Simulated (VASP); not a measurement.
# A VASP study of SrCo2As2 (AM05): structure first, properties next, part 2 of 2

How well does AM05 reproduce what experiment finds for SrCo2As2? The cell is relaxed first, and properties follow on it. The start is a computed cell from the Materials Project.

VASP 6.6.1; AM05, spin-polarised from a ferromagnetic start; plane waves and PAW (Sr_sv, Co, As).

Still holding for the runs below: The magnetic state follows from one typed start and may not be the lowest.

So far, moment of the cell, from the last line of the log (μB): step 2 (full relaxation (AM05)) 0.950; step 4 (density, ELF and potential (AM05)) 0.950; step 5 (bands along the symmetry lines (AM05)) 0.946. The relaxed cell has a = 3.891, c = 11.515 Å (conventional setting).

### Step 6. Density of states (AM05)

Here the states are counted by energy and projected on the atoms. The mesh is finer than in the run before.

Input file INCAR:

```
SYSTEM = SrCo2As2
PREC = Accurate
ENCUT = 400
EDIFF = 1E-06
NELM = 100
ISMEAR = -5
SIGMA = 0.2
LREAL = .FALSE.
ALGO = Normal
GGA = AM
NBANDS = 36
ISPIN = 2
MAGMOM = 0.011 0.452 0.452 0 0
LMAXMIX = 4
LORBIT = 11
LWAVE = .FALSE.
LCHARG = .FALSE.
KPAR = 4
NEDOS = 2001
```

Input file POSCAR:

```
SrCo2As2
1.0
   -1.9452979352      1.9452979352      5.7573580033
    1.9452979352     -1.9452979352      5.7573580033
    1.9452979352      1.9452979352     -5.7573580033
Sr Co As
1 2 2
Direct
    0.0000000000      0.0000000000      0.0000000000
    0.7500000000      0.2500000000      0.5000000000
    0.2500000000      0.7500000000      0.5000000000
    0.3557672873      0.3557672873      0.0000000000
    0.6442327127      0.6442327127      0.0000000000
```

Input file KPOINTS:

```
Automatic mesh
0
Gamma
10 10 10
0 0 0
```

PAW data sets: Sr_sv, Co and As (PBE family, release 64).

Command:

```console
> mpirun -np 4 vasp_std
```

It took 2.6 min on 4 MPI ranks of Intel Xeon 6975P-C (Granite Rapids), shared host; peak memory 2.1 GiB; 10 min of CPU time.

With tetrahedra the forces and stress of a metal are not exact derivatives of the energy.

Numbers from this step:

* SCF cycles: 21
* irreducible k-points: 102
* free energy (TOTEN): -29.50 eV
* Fermi energy: 6.646 eV
* pressure: 0.04508 GPa
* moment of the cell, from the last line of the log: 0.8238 μB
* DOS at the Fermi level: 3.324 states/eV/cell

Spin moment in the PAW sphere by atom:

| atom | spin moment in the PAW sphere (μB) |
| --- | --- |
| Sr1 | 0.007 |
| Co2 | 0.405 |
| Co3 | 0.405 |
| As4 | -0.002 |
| As5 | -0.002 |

The density of states has structure finer than the step of the table below, so its rows give means over 0.5 eV, whole bins alone (the curve runs from -12.0 to 4.15 eV). Peaks (eV: height): total up -3.78: 5.30, -3.54: 9.01, -1.59: 7.83, -1.32: 6.92; total down -3.59: 11.5, -3.46: 8.78, -1.26: 6.88, -0.91: 7.11; Co d up -3.54: 2.95, -1.59: 6.72, -1.32: 6.10, -0.18: 3.12; Co d down -3.59: 4.06, -1.26: 5.88, -0.91: 6.11, 0.33: 3.84; As p up -5.59: 0.491, -4.00: 1.4, -3.54: 2.25, -3.16: 0.604.

States under -12.0 eV and over 4.1 eV are left out. The density of states by energy, zero at the Fermi level; means over each step; 7 of 17 lines; values in states/eV/cell:

| energy (eV) | total up | total down | Co d up | Co d down | As p up | As p down | Co p up |
| --- | --- | --- | --- | --- | --- | --- | --- |
| -11.5 | 1.60 | 1.57 | 0.0696 | 0.0653 | 0.00604 | 0.00609 | 0.0833 |
| -11.0 | 1.13 | 1.19 | 0.0665 | 0.0676 | 0.00553 | 0.00589 | 0.0699 |
| -10.5 | 0 | 0 | 0 | 0 | 0 | 0 | 0 |
| -10.0 | 0 | 0 | 0 | 0 | 0 | 0 | 0 |
| -9.5 | 0 | 0 | 0 | 0 | 0 | 0 | 0 |
| -9.0 | 0 | 0 | 0 | 0 | 0 | 0 | 0 |
| -8.5 | 0 | 0 | 0 | 0 | 0 | 0 | 0 |
| -8.0 | 0 | 0 | 0 | 0 | 0 | 0 | 0 |
| -7.5 | 0 | 0 | 0 | 0 | 0 | 0 | 0 |
| -7.0 | 0 | 0 | 0 | 0 | 0 | 0 | 0 |
| -6.5 | 0 | 0 | 0 | 0 | 0 | 0 | 0 |
| -6.0 | 0.337 | 0.118 | 0.0488 | 0.0149 | 0.0750 | 0.0269 | 0.00328 |
| -5.5 | 1.98 | 1.96 | 0.278 | 0.231 | 0.448 | 0.454 | 0.0589 |
| -5.0 | 1.10 | 1.29 | 0.189 | 0.195 | 0.252 | 0.301 | 0.0496 |
| -4.5 | 0.856 | 0.725 | 0.237 | 0.174 | 0.195 | 0.169 | 0.0407 |
| -4.0 | 2.79 | 1.83 | 0.994 | 0.445 | 0.658 | 0.471 | 0.143 |
| -3.5 | 3.73 | 4.24 | 1.33 | 1.48 | 0.898 | 1.07 | 0.273 |
| -3.0 | 2.04 | 1.65 | 1.23 | 0.734 | 0.259 | 0.360 | 0.0845 |
| -2.5 | 1.86 | 1.18 | 1.49 | 0.881 | 0.0275 | 0.0382 | 0.0303 |
| -2.0 | 2.17 | 2.16 | 1.77 | 1.72 | 0.0337 | 0.0238 | 0.0180 |
| -1.5 | 5.41 | 3.41 | 4.65 | 2.80 | 0.0821 | 0.0525 | 0.0432 |
| -1.0 | 2.11 | 4.71 | 1.69 | 4.01 | 0.0825 | 0.0950 | 0.0351 |
| -0.5 | 1.35 | 1.37 | 0.846 | 0.979 | 0.0954 | 0.0708 | 0.0404 |
| 0.0 | 2.45 | 1.46 | 1.54 | 0.854 | 0.195 | 0.0928 | 0.0721 |
| 0.5 | 1.65 | 2.90 | 0.781 | 1.85 | 0.195 | 0.225 | 0.0709 |
| 1.0 | 1.12 | 1.28 | 0.438 | 0.615 | 0.180 | 0.164 | 0.0550 |
| 1.5 | 0.748 | 0.973 | 0.261 | 0.381 | 0.145 | 0.160 | 0.0382 |
| 2.0 | 0.710 | 0.672 | 0.222 | 0.226 | 0.146 | 0.127 | 0.0296 |
| 2.5 | 0.530 | 0.686 | 0.114 | 0.197 | 0.0762 | 0.117 | 0.0208 |
| 3.0 | 0.856 | 0.808 | 0.146 | 0.154 | 0.0905 | 0.0900 | 0.0259 |
| 3.5 | 1.24 | 1.18 | 0.154 | 0.169 | 0.0574 | 0.0607 | 0.0395 |

The finer mesh and the other smearing move the Fermi level by +0.03 eV from the 7×7×7 run, a small shift, which tests the Fermi level alone. Of the states within 0.3 eV of the Fermi level, the largest shares in the PAW spheres are Co d 61 % and As p 7 %. The rest lies in smaller channels or between the spheres.

### Step 7. Vibrations at Γ (AM05)

Zone-centre modes test whether the atoms sit at a minimum within this cell. IBRION = 8 takes the force constants from linear response, which needs tightly converged orbitals.

Input file INCAR:

```
SYSTEM = SrCo2As2
PREC = Accurate
ENCUT = 400
EDIFF = 1E-08
NELM = 100
ISMEAR = 1
SIGMA = 0.2
LREAL = .FALSE.
ALGO = Normal
GGA = AM
NBANDS = 27
ISPIN = 2
MAGMOM = 0.011 0.452 0.452 0 0
LMAXMIX = 4
LORBIT = 11
LWAVE = .FALSE.
LCHARG = .FALSE.
KPAR = 4
IBRION = 8
ISIF = 2
```

POSCAR is that of step 6.

Input file KPOINTS:

```
Automatic mesh
0
Gamma
11 11 11
0 0 0
```

Command:

```console
> mpirun -np 4 vasp_std
```

Elapsed: 40 min, on 4 MPI ranks; peak memory 8.8 GiB.

Energies printed during the response cycles are not total energies of the cell.

Numbers from this step:

```yaml
bands: 27
irreducible_k_points: 126
pressure_of_the_cell: 0.06627 GPa
largest_force_of_the_cell: 0.003101 eV/Å
fermi_energy: 6.635 eV
moment_of_the_cell_from_the_last_line_of_the_log: 0.8755 μB
```

The modes at Γ (shares of kinetic energy by element, %):

| mode | frequency (cm⁻¹) | symmetry | Sr % | Co % | As % |
| --- | --- | --- | --- | --- | --- |
| 1 | -0.2 | acoustic | 25 | 33 | 42 |
| 2 | -0.1 | acoustic | 25 | 33 | 42 |
| 3 | -0.1 | acoustic | 25 | 33 | 42 |
| 4 | 119.2 | Eu | 75 | 15 | 10 |
| 5 | 119.2 | Eu | 75 | 15 | 10 |
| 6 | 123.6 | A2u | 75 | 9 | 15 |
| 7 | 125.5 | Eg | 0 | 36 | 64 |
| 8 | 125.5 | Eg | 0 | 36 | 64 |
| 9 | 207.8 | Bg | 0 | 100 | 0 |
| 10 | 219.9 | A1g | 0 | 0 | 100 |
| 11 | 258.1 | A2u | 0 | 58 | 42 |
| 12 | 279.3 | Eu | 0 | 52 | 48 |
| 13 | 279.3 | Eu | 0 | 52 | 48 |
| 14 | 287.9 | Eg | 0 | 65 | 35 |
| 15 | 287.9 | Eg | 0 | 65 | 35 |

Displacements in mode 5 (119.2 cm⁻¹), the largest set to 1:
```
Sr1  1.00 -0.47  0.00
Co2 -0.38  0.18  0.00
Co3 -0.38  0.18  0.00
As4 -0.28  0.13  0.00
As5 -0.28  0.13  0.00
```

Displacements in mode 11 (258.1 cm⁻¹), the largest set to 1:
```
Sr1  0.00  0.00  0.04
Co2  0.00  0.00 -1.00
Co3  0.00  0.00 -1.00
As4  0.00  0.00  0.76
As5  0.00  0.00  0.76
```

The three acoustic modes lie within 0.2 cm⁻¹ of zero, and all others are real. By the characters of their eigenvectors the optical modes sort into (cm⁻¹) Raman active: Eg 126, Bg 208, A1g 220, Eg 288; infrared active: Eu 119, A2u 124, A2u 258, Eu 279. B labels carry no number here, since it depends on the setting of the axes. With a centre of inversion no mode is active in both.

### Step 8. Field gradients at the nuclei (AM05)

Field gradients probe how far the charge around each nucleus departs from cubic symmetry; LASPH keeps the non-spherical terms inside the spheres.

INCAR: that of step 7 with these lines changed.

```diff
@@ -3,3 +3,3 @@
 ENCUT = 400
-EDIFF = 1E-08
+EDIFF = 1E-07
 NELM = 100
@@ -18,3 +18,3 @@
 KPAR = 4
-IBRION = 8
-ISIF = 2
+LEFG = .TRUE.
+LASPH = .TRUE.
```

POSCAR is that of step 7.

Input file KPOINTS:

```
Automatic mesh
0
Gamma
7 7 7
0 0 0
```

Command:

```console
> mpirun -np 4 vasp_std
```

Run time: 63 s. Hardware: 4 MPI ranks; peak memory 1.5 GiB; 4.1 min of CPU time.

This step gave:

- SCF cycles: 20
- irreducible k-points: 40
- free energy (TOTEN): -29.51 eV
- Fermi energy: 6.618 eV
- pressure: 0.08259 GPa
- moment of the cell, from the last line of the log: 0.9494 μB

Spin moment in the PAW sphere by atom:

| atom | spin moment in the PAW sphere (μB) |
| --- | --- |
| Sr1 | 0.011 |
| Co2 | 0.453 |
| Co3 | 0.453 |
| As4 | 0.001 |
| As5 | 0.001 |

Electric field gradients, by row:

| atom | Vxx (V/Å²) | Vyy (V/Å²) | Vzz (V/Å²) | asymmetry |
| --- | --- | --- | --- | --- |
| Sr1 | 12.6 | 12.6 | -25.19 | 0 |
| Co2 | 3.405 | 3.398 | -6.803 | 0.001 |
| Co3 | 3.405 | 3.398 | -6.803 | 0.001 |
| As4 | -14.08 | -14.08 | 28.16 | 0 |
| As5 | -14.08 | -14.08 | 28.16 | 0 |

The largest gradient, 28.16 V/Å², sits on As4 and like sites; times the quadrupole moment of a nucleus that has one, it gives the coupling that NMR and NQR see.

### Step 9. Outcome

```
relaxed volume                            : 17.43 Å³/atom
relaxed conventional cell a, b, c         : 3.891, 3.891, 11.515 Å
space group after relaxing, within 0.02 Å : I4/mmm (No. 139)
moment of the cell (10×10×10 mesh)        : 0.824 μB
largest site moment (10×10×10 mesh)       : 0.405 μB on Co2
band gap                                  : none, a metal
DOS at the Fermi level                    : 3.32 states/eV/cell
highest zone-centre mode                  : 288 cm⁻¹
largest field gradient Vzz                : 28.16 V/Å² on As4
```

With AM05, SrCo2As2 relaxes to 17.43 Å³/atom in space group I4/mmm, comes out as a metal and keeps moments of up to 0.405 μB (10×10×10 mesh). Bands along the symmetry lines (AM05), spin up: Of the bands kept, 4 cross the Fermi level on this path. Bands along the symmetry lines (AM05), spin down: Of the bands kept, 3 cross the Fermi level on this path. Vibrations at Γ (AM05): The highest mode in this list at Γ, 287.9 cm⁻¹, has its largest share on Co (65 % of the kinetic energy). Spin-orbit coupling is left out; it would split some degenerate bands. Only the typed magnetic starts were tried, so the magnetic ground state may differ and with it the other results. Modes at Γ alone can't show that the crystal is stable at other wave vectors. No search among competing phases was made, and a listed structure need not be the one stable at ambient conditions. All values are for a static lattice at zero temperature.

Comparison with the measured values:

| quantity | measured | AM05 |
| --- | --- | --- |
| lattice constant a (Å) | 3.9466 | 3.891 (-1.4 %) |
| lattice constant c (Å) | 11.773 | 11.515 (-2.2 %) |

Measured values from arxiv:2201.10325 (2022).

Verdict: The lattice constant a is off by -1.4 %. The lattice constant c is off by -2.2 %. The magnetic state of these runs (an ordered one) need not be that of the sample, so the match is not graded. For lattice constants the calculation has a static lattice, without zero-point motion or thermal expansion.

[Lines on the potential files, build, host, timing and source positions are cut from VASP's logs without a mark.]

[Logs are printed without paths, hosts, clocks, repeated set-up lines and the standing remarks that a program may print on its own settings, such as how far it seeks lower states.]

[Hosts, paths, dates, database ids (printed as entryN), source tags and the programs' standing remarks are cut or masked in the printed files.]

[A measured line is paired with the nearest computed mode of its activity, which favours agreement.]

[In band tables of VASP the shares of atoms and orbitals are scaled to a sum of 1 inside the atoms' spheres.]
